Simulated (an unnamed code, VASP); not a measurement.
# LaC2: VASP beside the unnamed code

One calculation is typed for both programs; each brings its own data sets and cutoff. How far apart do they land? The cell is taken from a series of VASP runs on this material, whose earlier steps may have relaxed, scaled or displaced it; both programs get it as it stands.

Program: the unnamed code. Level of theory: plane waves, with VASP 6.6.1 beside it; relaxation of cell and atoms at PBEsol. Results are calculated unless marked as measured.

## 1. Starting point

It takes space group I4/mmm (No. 139, tetragonal). The conventional cell has a = 3.890 Å, b = 3.890 Å, c = 6.529 Å, α = 90.00°, β = 90.00°, γ = 90.00°. Nearest to La lie 10 C at 2.62 to 2.83 Å. Nearest to C lie 1 C at 1.30 Å and 5 La at 2.62 to 2.83 Å. Farther neighbours are not listed.

## 2. VASP: relaxation of cell and atoms, PBEsol

The relaxed volume is the usual yardstick between codes: its relative difference is about their pressure difference at one cell divided by the bulk modulus.

Lines of VASP's logs that name or quote its potential files are left out.

INCAR reads:

```
SYSTEM = LaC2
PREC = Accurate
ENCUT = 520
EDIFF = 1E-06
NELM = 100
ISMEAR = 1
SIGMA = 0.15
LREAL = .FALSE.
ALGO = Normal
GGA = PS
NBANDS = 15
LORBIT = 11
LWAVE = .FALSE.
LCHARG = .FALSE.
KPAR = 4
IBRION = 2
NSW = 50
ISIF = 3
EDIFFG = -0.006
```

POSCAR reads:

```
LaC2
1.0
   -1.9449431804      1.9449431804      3.2644303454
    1.9449431804     -1.9449431804      3.2644303454
    1.9449431804      1.9449431804     -3.2644303454
La C
1 2
Direct
    0.0000000000      0.0000000000      0.0000000000
    0.5993532821      0.5993532821      0.0000000000
    0.4006467179      0.4006467179      0.0000000000
```

KPOINTS reads:

```
Automatic mesh
0
Gamma
12 12 12
0 0 0
```

PAW data sets: La and C (PBE family, release 64).

Command:

```bash
> mpirun -np 4 vasp_std
```

Numbers of over 12 decimals in the logs are rounded to 6 here.

Log:

```text
[banner, memory and clock lines left out]
running    4 mpi-ranks, on    1 nodes
 distrk:  each k-point on    1 cores,    4 groups
 distr:  one band on    1 cores,    1 groups

 POSCAR found type information on POSCAR LaC
 POSCAR found :  2 types and       3 ions
|                                                                             |
|               ----> ADVICE to this user running VASP <----                  |
|                                                                             |
|     You enforced a specific xc type in the INCAR file but a different       |
|     [... a line on the potential file left out ...]
|     I HOPE YOU KNOW WHAT YOU ARE DOING!                                     |
|                                                                             |

 LDA part: xc-table for (Slater+PW92), standard interpolation
 POSCAR, INCAR and KPOINTS ok, starting setup
 FFT: planning ... GRIDC
 FFT: planning ... GRID_SOFT
 FFT: planning ... GRID
 WAVECAR not read
 entering main loop
       N       E                     dE             d eps       ncg     rms          rms(c)
DAV:   1     0.157759414738E+03    0.15776E+03   -0.71838E+03  4986   0.171E+03
DAV:   2    -0.786728740023E+00   -0.15855E+03   -0.15175E+03  6845   0.256E+02
DAV:   3    -0.262077792166E+02   -0.25421E+02   -0.24300E+02  8233   0.126E+02
DAV:   4    -0.273477877826E+02   -0.11400E+01   -0.11362E+01  7374   0.282E+01
DAV:   5    -0.274292377877E+02   -0.81450E-01   -0.81359E-01  7801   0.630E+00    0.799E+00
DAV:   6    -0.250993363530E+02    0.23299E+01   -0.89590E+00  7763   0.181E+01    0.371E+00
DAV:   7    -0.250264037888E+02    0.72933E-01   -0.97242E-01  7708   0.642E+00    0.202E+00
DAV:   8    -0.250130985174E+02    0.13305E-01   -0.19415E-01  8711   0.447E+00    0.425E-01
DAV:   9    -0.250095586412E+02    0.35399E-02   -0.28912E-02  8436   0.138E+00    0.157E-01
DAV:  10    -0.250098806507E+02   -0.32201E-03   -0.31633E-03  7790   0.559E-01    0.573E-02
DAV:  11    -0.250100144145E+02   -0.13376E-03   -0.40569E-04  7973   0.153E-01    0.363E-02
DAV:  12    -0.250100704154E+02   -0.56001E-04   -0.24769E-04  7727   0.113E-01    0.136E-02
DAV:  13    -0.250100770102E+02   -0.65948E-05   -0.37014E-05  8694   0.423E-02    0.704E-03
DAV:  14    -0.250100780588E+02   -0.10487E-05   -0.10663E-05  7003   0.234E-02    0.150E-03
DAV:  15    -0.250100781347E+02   -0.75852E-07   -0.83491E-07  5584   0.115E-02
   1 F= -.25010078E+02 E0= -.25009953E+02  d E =-.250101E+02
 curvature:   0.00 expect dE= 0.000E+00 dE for cont linesearch  0.000E+00
 trial: gam= 0.00000 g(F)=  0.287E-09 g(S)=  0.300E-06 ort = 0.000E+00 (trialstep = 0.100E+01)
 search vector abs. value=  0.300E-06
 reached required accuracy - stopping structural energy minimisation
```

OUTCAR, selected parts (step 2):

```text
ion  position               nearest neighbor table
   1  0.000  0.000  0.000-   2 2.62   3 2.62   2 2.83   3 2.83   2 2.83   2 2.83   2 2.83   3 2.83
                             3 2.83   3 2.83
   2  0.599  0.599  0.000-   3 1.30   1 2.62   1 2.83   1 2.83   1 2.83   1 2.83
   3  0.401  0.401  0.000-   2 1.30   1 2.62   1 2.83   1 2.83   1 2.83   1 2.83

  LATTYP: Found a body centered tetragonal cell.
 ALAT       =     3.8898863608
 C/A-ratio  =     1.6784193895

 Subroutine GETGRP returns: Found 16 space group operations
 (whereof 16 operations were pure point group operations)

The static configuration has the point symmetry D_4h.

 Found    163 irreducible k-points:

   k-points           NKPTS =    163   k-points in BZ     NKDIM =    163   number of bands    NBANDS=     15

   dimension x,y,z NGX =    32 NGY =   32 NGZ =   32
   dimension x,y,z NGXF=    64 NGYF=   64 NGZF=   64

   ENCUT  =  520.0 eV  38.22 Ry    6.18 a.u.   7.94  7.94  7.94*2*pi/ulx,y,z

   NELECT =      19.0000    total number of electrons

 k-points in reciprocal lattice and weights: Automatic mesh
   0.00000000  0.00000000  0.00000000       0.001
   0.08333333  0.00000000  0.00000000       0.005
   0.16666667  0.00000000  0.00000000       0.005
   0.25000000  0.00000000  0.00000000       0.005
   0.33333333 -0.00000000  0.00000000       0.005
   0.41666667  0.00000000  0.00000000       0.005
   0.50000000  0.00000000  0.00000000       0.002
   0.08333333  0.08333333  0.00000000       0.005
   0.16666667  0.08333333 -0.00000000       0.009
[...]
-0.41666667 -0.41666667  0.41666667       0.001
   0.50000000  0.50000000  0.50000000       0.001

 average (electrostatic) potential at core
       1 -96.0803       2 -47.1837       3 -47.1837

 E-fermi :   7.4258

 k-point     1 :       0.0000    0.0000    0.0000
  band No.  band energies     occupation
    ...
      7       2.6263      2.00000
      8       4.3035      2.00000
      9       4.3035      2.00000
     10       7.3034      1.98801
     11       7.3034      1.98801
     12       7.9713     -0.00000
     13       9.5643     -0.00000
     14      10.2596     -0.00000
     15      10.2637     -0.00000

 k-point     2 :       0.0833    0.0000    0.0000
  band No.  band energies     occupation
    ...
      7       3.0641      2.00000
      8       4.1704      2.00000
      9       4.1752      2.00000
     10       7.3288      1.87983
     11       7.4025      1.25941
     12       8.0814     -0.00000
     13       9.6610     -0.00000
     14      10.2640     -0.00000
     15      10.2750     -0.00000

 k-point     3 :       0.1667    0.0000    0.0000
  band No.  band energies     occupation
    ...
      6       1.7247      2.00000
      7       3.3980      2.00000
      8       3.8572      2.00000
      9       3.9853      2.00000
     10       7.4331      0.91789
     11       7.6815     -0.03666
     12       8.4054     -0.00000
     13       9.8677     -0.00000
     14      10.2442     -0.00000
     15      10.2873     -0.00000

  Total       -0.0029614     -0.0029614     -0.0010457      0.0000000      0.0000000      0.0000000
  in kB       -0.0960555     -0.0960555     -0.0339169      0.0000000      0.0000000      0.0000000
  external PRESSURE =      -0.0753427 kB  Pullay stress =       0.0000000 kB

  energy-cutoff  :      520.00
  volume of cell :       49.39
      direct lattice vectors                 reciprocal lattice vectors
    -1.944943180  1.944943180  3.264430345     0.000000000  0.257076919  0.153166080
     1.944943180 -1.944943180  3.264430345     0.257076919  0.000000000  0.153166080
     1.944943180  1.944943180 -3.264430345     0.257076919  0.257076919  0.000000000

 POSITION                                       TOTAL-FORCE (eV/Angst)
 -----------------------------------------------------------------------------------
      0.00000      0.00000      0.00000         0.000000      0.000000     -0.000000
      0.00000      0.00000      3.91309         0.000000      0.000000      0.000055
      0.00000      0.00000      2.61577        -0.000000     -0.000000     -0.000055
 -----------------------------------------------------------------------------------
    total drift:                                0.000000      0.000000      0.000000

  FREE ENERGIE OF THE ION-ELECTRON SYSTEM (eV)
  ---------------------------------------------------
  free  energy   TOTEN  =       -25.0100781347 eV

  energy  without entropy=      -25.0097024569  energy(sigma->0) =      -25.00995291

 reached required accuracy - stopping structural energy minimisation

 total charge
# of ion       s       p       d       f       tot
--------------------------------------------------
    1        2.026   5.670   0.670   0.165   8.531
    2        0.917   1.566   0.000   0.000   2.483
    3        0.917   1.566   0.000   0.000   2.483
--------------------------------------------------
tot          3.860   8.802   0.670   0.165  13.497

[... 3 further parts left out ...]
```

This run has no spin polarisation. Its electron count is odd, so without a moment it is a metal by construction. The run keeps the 16 symmetry operations of its start, so it cannot find a distortion of lower symmetry.

## 3. The unnamed code: relaxation of cell and atoms, PBEsol

The unnamed code runs on its default PAW (the set named soft_2) files.

The same cell, functional, mesh and smearing now go to the unnamed code, which takes its cutoff from its data sets.

input.yaml reads:

```yaml
crystal:
  lattice:
    - [-1.9449431804, 1.9449431804, 3.2644303454]
    - [1.9449431804, -1.9449431804, 3.2644303454]
    - [1.9449431804, 1.9449431804, -3.2644303454]
  atoms:
    - { symbol: La, position: [0.0, 0.0, 0.0] }
    - { symbol: C, position: [0.5993532821, 0.5993532821, 0.0] }
    - { symbol: C, position: [0.4006467179, 0.4006467179, 0.0] }
hamiltonian:
  xc: pbesol
  pseudopotentials: { kind: paw }
kpoints:
  mp_grid: { grid: [12, 12, 12] }
scf:
  occupations: { method: methfessel_paxton, width: 0.15 }
relax:
  f_tol: 0.01
  max_steps: 60
  cell: { stress_tol: 0.05 }
output:
  forces: true
  stress: true
```

Command:

```bash
> dft run input.yaml --threads 4 --pin off --max-ram 9216MiB --backend cpu --events-out ev --progress --plain --runs-dir out
```

Log:

```text
Engine: dft, aarch64-unknown-linux-gnu
Pseudopotentials: kind: paw
Pseudopotential: La, paw, valence charge 11, recommended cutoff 420 eV (normal), La.paw
Pseudopotential: C, paw, valence charge 4, recommended cutoff 420 eV (normal), C.paw
Functional definition: PBEsol
  exchange = pbesol_x
  correlation = pbesol_c
Crystal: 3 atoms, lattice volume = 49.395 Å³
Basis set: ecut = 420 eV, 967 PW (Γ), exchange–correlation on 60×60×60 points (8 copies of the dense FFT grid, shifted against one another)
Bands: 14, of which v1, the nominal top of the filled ones, is band 10 counted from 1 (9 counted from 0)
Symmetry: 16 space group operations
Space group: I4/mmm (ITA 139), of the structure as read, at distance tolerance 3.7e-5 Å
k-points: 163 of 1728
Non-local potential: La, projectors of the file, l = 0: 3, l = 1: 2, l = 2: 2, l = 3: 3
Non-local potential: C, projectors of the file, l = 0: 2, l = 1: 2, l = 2: 1
PAW form: soft (Blöchl's): semilocal exchange-correlation on the pseudo side does not see the compensation charge
PAW frozen core: La, regenerated for the run's functional, and the local potential with it (the file was generated under x = pbe(κ = 0.804, μ = 0.219515), c = pbe(β = 0.066725))
PAW frozen core: C, regenerated for the run's functional, and the local potential with it (the file was generated under x = pbe(κ = 0.804, μ = 0.219515), c = pbe(β = 0.066725))
PAW one-centre angular grid: La, 590 points (default); XC on 64 Gauss nodes
PAW one-centre angular grid: C, 110 points (default); XC on 64 Gauss nodes
Initial density: superposition of atomic densities (neutral atoms: chi_scale 0, normalization atom), corrected by the library's trained network
Initial wavefunctions: pseudopotential atomic-orbital guess
Functional: x = pbesol(κ = 0.804, μ = 0.123457), c = pbesol(β = 0.046)
SCF iter   1: F=—  HF=-6655.036421 eV  |F-HF|=—  |Δ(HF+E_count)|=         —  Δρ=5.43e-3  dr2=1.75e-2  ethr=1.77e-3  ⟨swp⟩=4.1  Hψ=10250  notcnv=0
preconditioner: auto → Kerker (q_TF=auto, 2.327 Å⁻¹)  [metal: Δε(μ)=0.009 eV  Ē_g=11.302 eV  σ=0.150 eV  W_gap=0.05  n_scr=14 (ndim 8)  ℏωp=21.8 eV  f_vac=0.000  D(μ)=1.23/eV (n_scr^D=10)]
SCF iter   2: F=—  HF=-6655.032771 eV  |F-HF|=—  |Δ(HF+E_count)|=   3.65e-3  S|Δr|=    0.00e0  Δρ=2.25e-3  dr2=2.87e-3  ethr=9.21e-5  ⟨swp⟩=2.4  Hψ=4562  notcnv=0
SCF iter   3: F=—  HF=-6655.032532 eV  |F-HF|=—  |Δ(HF+E_count)|=   2.39e-4  S|Δr|=    0.00e0  Δρ=5.92e-4  dr2=1.98e-4  ethr=1.51e-5  ⟨swp⟩=2.0  Hψ=2995  notcnv=0
SCF iter   4: F=—  HF=-6655.032544 eV  |F-HF|=—  |Δ(HF+E_count)|=   1.24e-5  S|Δr|=    0.00e0  Δρ=1.30e-4  dr2=8.25e-6  ethr=1.04e-6  ⟨swp⟩=2.5  Hψ=3771  notcnv=0
SCF iter   5: F=—  HF=-6655.032545 eV  |F-HF|=—  |Δ(HF+E_count)|=   9.42e-7  S|Δr|=    0.00e0  Δρ=3.29e-5  dr2=4.87e-7  ethr=4.34e-8  ⟨swp⟩=2.7  Hψ=3354  notcnv=0
SCF iter   6: F=-6655.032545 eV  HF=-6655.032545 eV  |F-HF|=4.78e-9  |Δ(HF+E_count)|=   2.36e-7  S|Δr|=    0.00e0  Δρ=6.72e-6  dr2=1.70e-8  ethr=5.26e-10  ⟨swp⟩=5.0  Hψ=8705  notcnv=0
SCF 1 converged in 6 iterations: F = -6655.032545 eV  dr2 = 1.70e-8
  greatest PAW one-centre occupation: 0.972 electrons in one spin orbital (limit 2), on the La atom at site 0 (counted from 0), in its partial waves of l = 0
relax step   1: F+E_penalty+E_count = -6655.03254520 eV  Δ(F+E_penalty+E_count) = +0.000e0 eV  max|allowed force component| = 1.669e-1 eV/Å  Δτ_max = 0.0000 Å  P = -0.146 GPa  Ω = 49.395 Å³  (6 SCF iters, dr2 threshold 1.00e-7 eV, accepted)
[...]
relax step   2: F+E_penalty+E_count = -6655.03252532 eV  Δ(F+E_penalty+E_count) = +1.988e-5 eV  max|allowed force component| = 4.061e-2 eV/Å  Δτ_max = 0.0014 Å  P = -0.271 GPa  Ω = 49.533 Å³  energy of the carried Pulay correction = -1.772e-4 eV  (3 SCF iters, dr2 threshold 3.00e-7 eV, accepted)
[...]
relax step   3: F+E_penalty+E_count = -6655.03274459 eV  Δ(F+E_penalty+E_count) = -2.193e-4 eV  max|allowed force component| = 2.160e-3 eV/Å  Δτ_max = 0.0000 Å  P = -0.008 GPa  Ω = 49.429 Å³  energy of the carried Pulay correction = -4.410e-5 eV  (3 SCF iters, dr2 threshold 3.00e-7 eV, accepted)
[...]
relax step   4: F+E_penalty+E_count = -6655.03279565 eV  Δ(F+E_penalty+E_count) = -5.106e-5 eV  max|allowed force component| = 1.475e-3 eV/Å  Δτ_max = 0.0000 Å  P = -0.005 GPa  Ω = 49.429 Å³  stress off target by 2.82e-2 GPa  SCF on the basis re-selected at this cell (its energy is not comparable with the rows above)  (5 SCF iters)
basis re-selected at this cell: Δ(F+E_penalty+E_count) = -5.106e-5 eV, ΔP = +0.003 GPa vs the last step (what re-selecting the basis moved, of the pressure what is left beyond the Pulay correction that the steps carried, after the strain that the cell walked since its last selection, with what the two solves' SCF thresholds leave and, on support functions, any second-order correction that the steps lacked; it is no m [...]
SCF converged after 5 iterations
Stability not checked: this state was not tested for a lower state beside it, because cold or Methfessel-Paxton smearing, or corrected tetrahedra, fill the levels in a way that the test cannot read (fill_not_monotonic; see scf.lower_state_search)
Free energy (F): -6655.032796 eV
Harris-Foulkes:  -6655.032796 eV  (|F-HF|=2.73e-12)
Internal energy: -6655.032434 eV  (E = F + TS)
E sigma→0 (E₀):  -6655.032705 eV
Entropy (-TS):   -0.000362 eV (-0.121 meV/atom)
Fermi energy:    10.613484 eV
--- Per-component energies (eV) ---
  E_band       = -22.250115
  E_kinetic    = 365.667676
  E_local      = -496.146828  (includes V_loc(G=0)·N_el)
  E_nonlocal   = 153.416163
  E_hartree    = 148.673558
  E_xc         = -232.637041
  E_vxc        = -264.329379  (∫ρ·V_xc dr)
  E_paw        = -5519.104357  (= ΣΔE_a)
  E_vpaw       = -78.204876  (= ΣTr[D̂ρ^β])
  E_aug_tail   = 0.000013  (compensation charges beyond the density's cutoff)
  E_ewald      = -1075.113328
  E_core_change = 0.211710  (= ΣΔE_core)
  E_smearing   = -0.000362  (= −TS)
  E_closure    = 0.000000  (closes the sum)
  Σ components = -6655.032796   (vs F -6655.032796, Δ=0.00e0)
--- Forces (eV/Å), atoms counted from 1 ---
  atom   1  La     0.00000000     0.00000000     0.00000000
  atom   2  C     -0.00000000     0.00000000    -0.00147483
  atom   3  C     -0.00000000     0.00000000     0.00147483
  max |Σ_I F_I| component: 4.16e-17 eV/Å
--- Stress (GPa, compression-positive) ---
        0.007037       0.000000      -0.000000
        0.000000       0.007037       0.000000
        0.000000       0.000000      -0.028178
  P = ⅓ Tr σ = -0.0047 GPa (-0.047 kbar)
--- Relaxed structure (3 steps of the walk, 3 accepted, 1 SCFs on fresh bases) ---
  F+E_penalty+E_count = -6655.03279565 eV   max|allowed force component| = 1.475e-3 eV/Å   (the final SCF, on the basis selected at the relaxed cell)
  cell:  # Å, volume = 49.4291 Å³
    - [-1.945686, 1.945686, 3.264204]
    - [1.945686, -1.945686, 3.264204]
    - [1.945686, 1.945686, -3.264204]
  atoms:
    - { symbol: La, position: [0, 0, 0] }
    - { symbol: C, position: [0.599147, 0.599147, 0] }
    - { symbol: C, position: [0.400853, 0.400853, 0] }
```

The job ended after 6.4 s (4 threads of Arm Neoverse V1, shared host; peak memory 0.49 GiB; 24 s of CPU time).

## 4. Comparison

Known differences besides the potentials themselves: both relaxations stop at a tolerance, which leaves soft axes loose, and VASP keeps its plane-wave basis; the cutoff is 420 eV in the unnamed code and 520 eV in VASP; the unnamed code makes its cores anew for this functional, VASP keeps those of its PBE data sets; VASP leaves aspherical gradient terms in its spheres out (LASPH is not set), the unnamed code keeps them; the unnamed code adds a Pulay correction to the stress that steers its cell, VASP none. Total energies have different zeros and are not compared.

Both answers:

| quantity | unnamed code | VASP | difference |
| --- | --- | --- | --- |
| volume (Å³) | 49.43 | 49.39 | +0.07 % |
| edge a after relaxation, in the typed setting (Å) | 4.269 | 4.269 | +0.01 % |

The walks stopped with 0.00 GPa left in the unnamed code and -0.01 GPa in VASP; each walk ends within a tolerance, so the volume difference is uncertain by about these residues over the bulk modulus, most in soft cells.

## 5. Summary of results

```
difference in volume (relaxation of cell and atoms, PBEsol) : 0.069 %
```

In words: The difference in volume is 0.069 % (relaxation of cell and atoms, PBEsol), within the 1.2 % picked in this series as the mark of a large difference, as far as the stopping tolerances let one tell. Such differences can come from data sets, numerical settings and the points named under the comparisons, not from the functional's error against experiment.

[Lines on the potential files, build, host, timing and source positions are cut from VASP's logs without a mark.]

[Logs are printed without paths, hosts, clocks, repeated set-up lines and the standing remarks that a program may print on its own settings, such as how far it seeks lower states.]

[Hosts, paths, dates, database ids (printed as entryN), source tags and the programs' standing remarks are cut or masked in the printed files.]
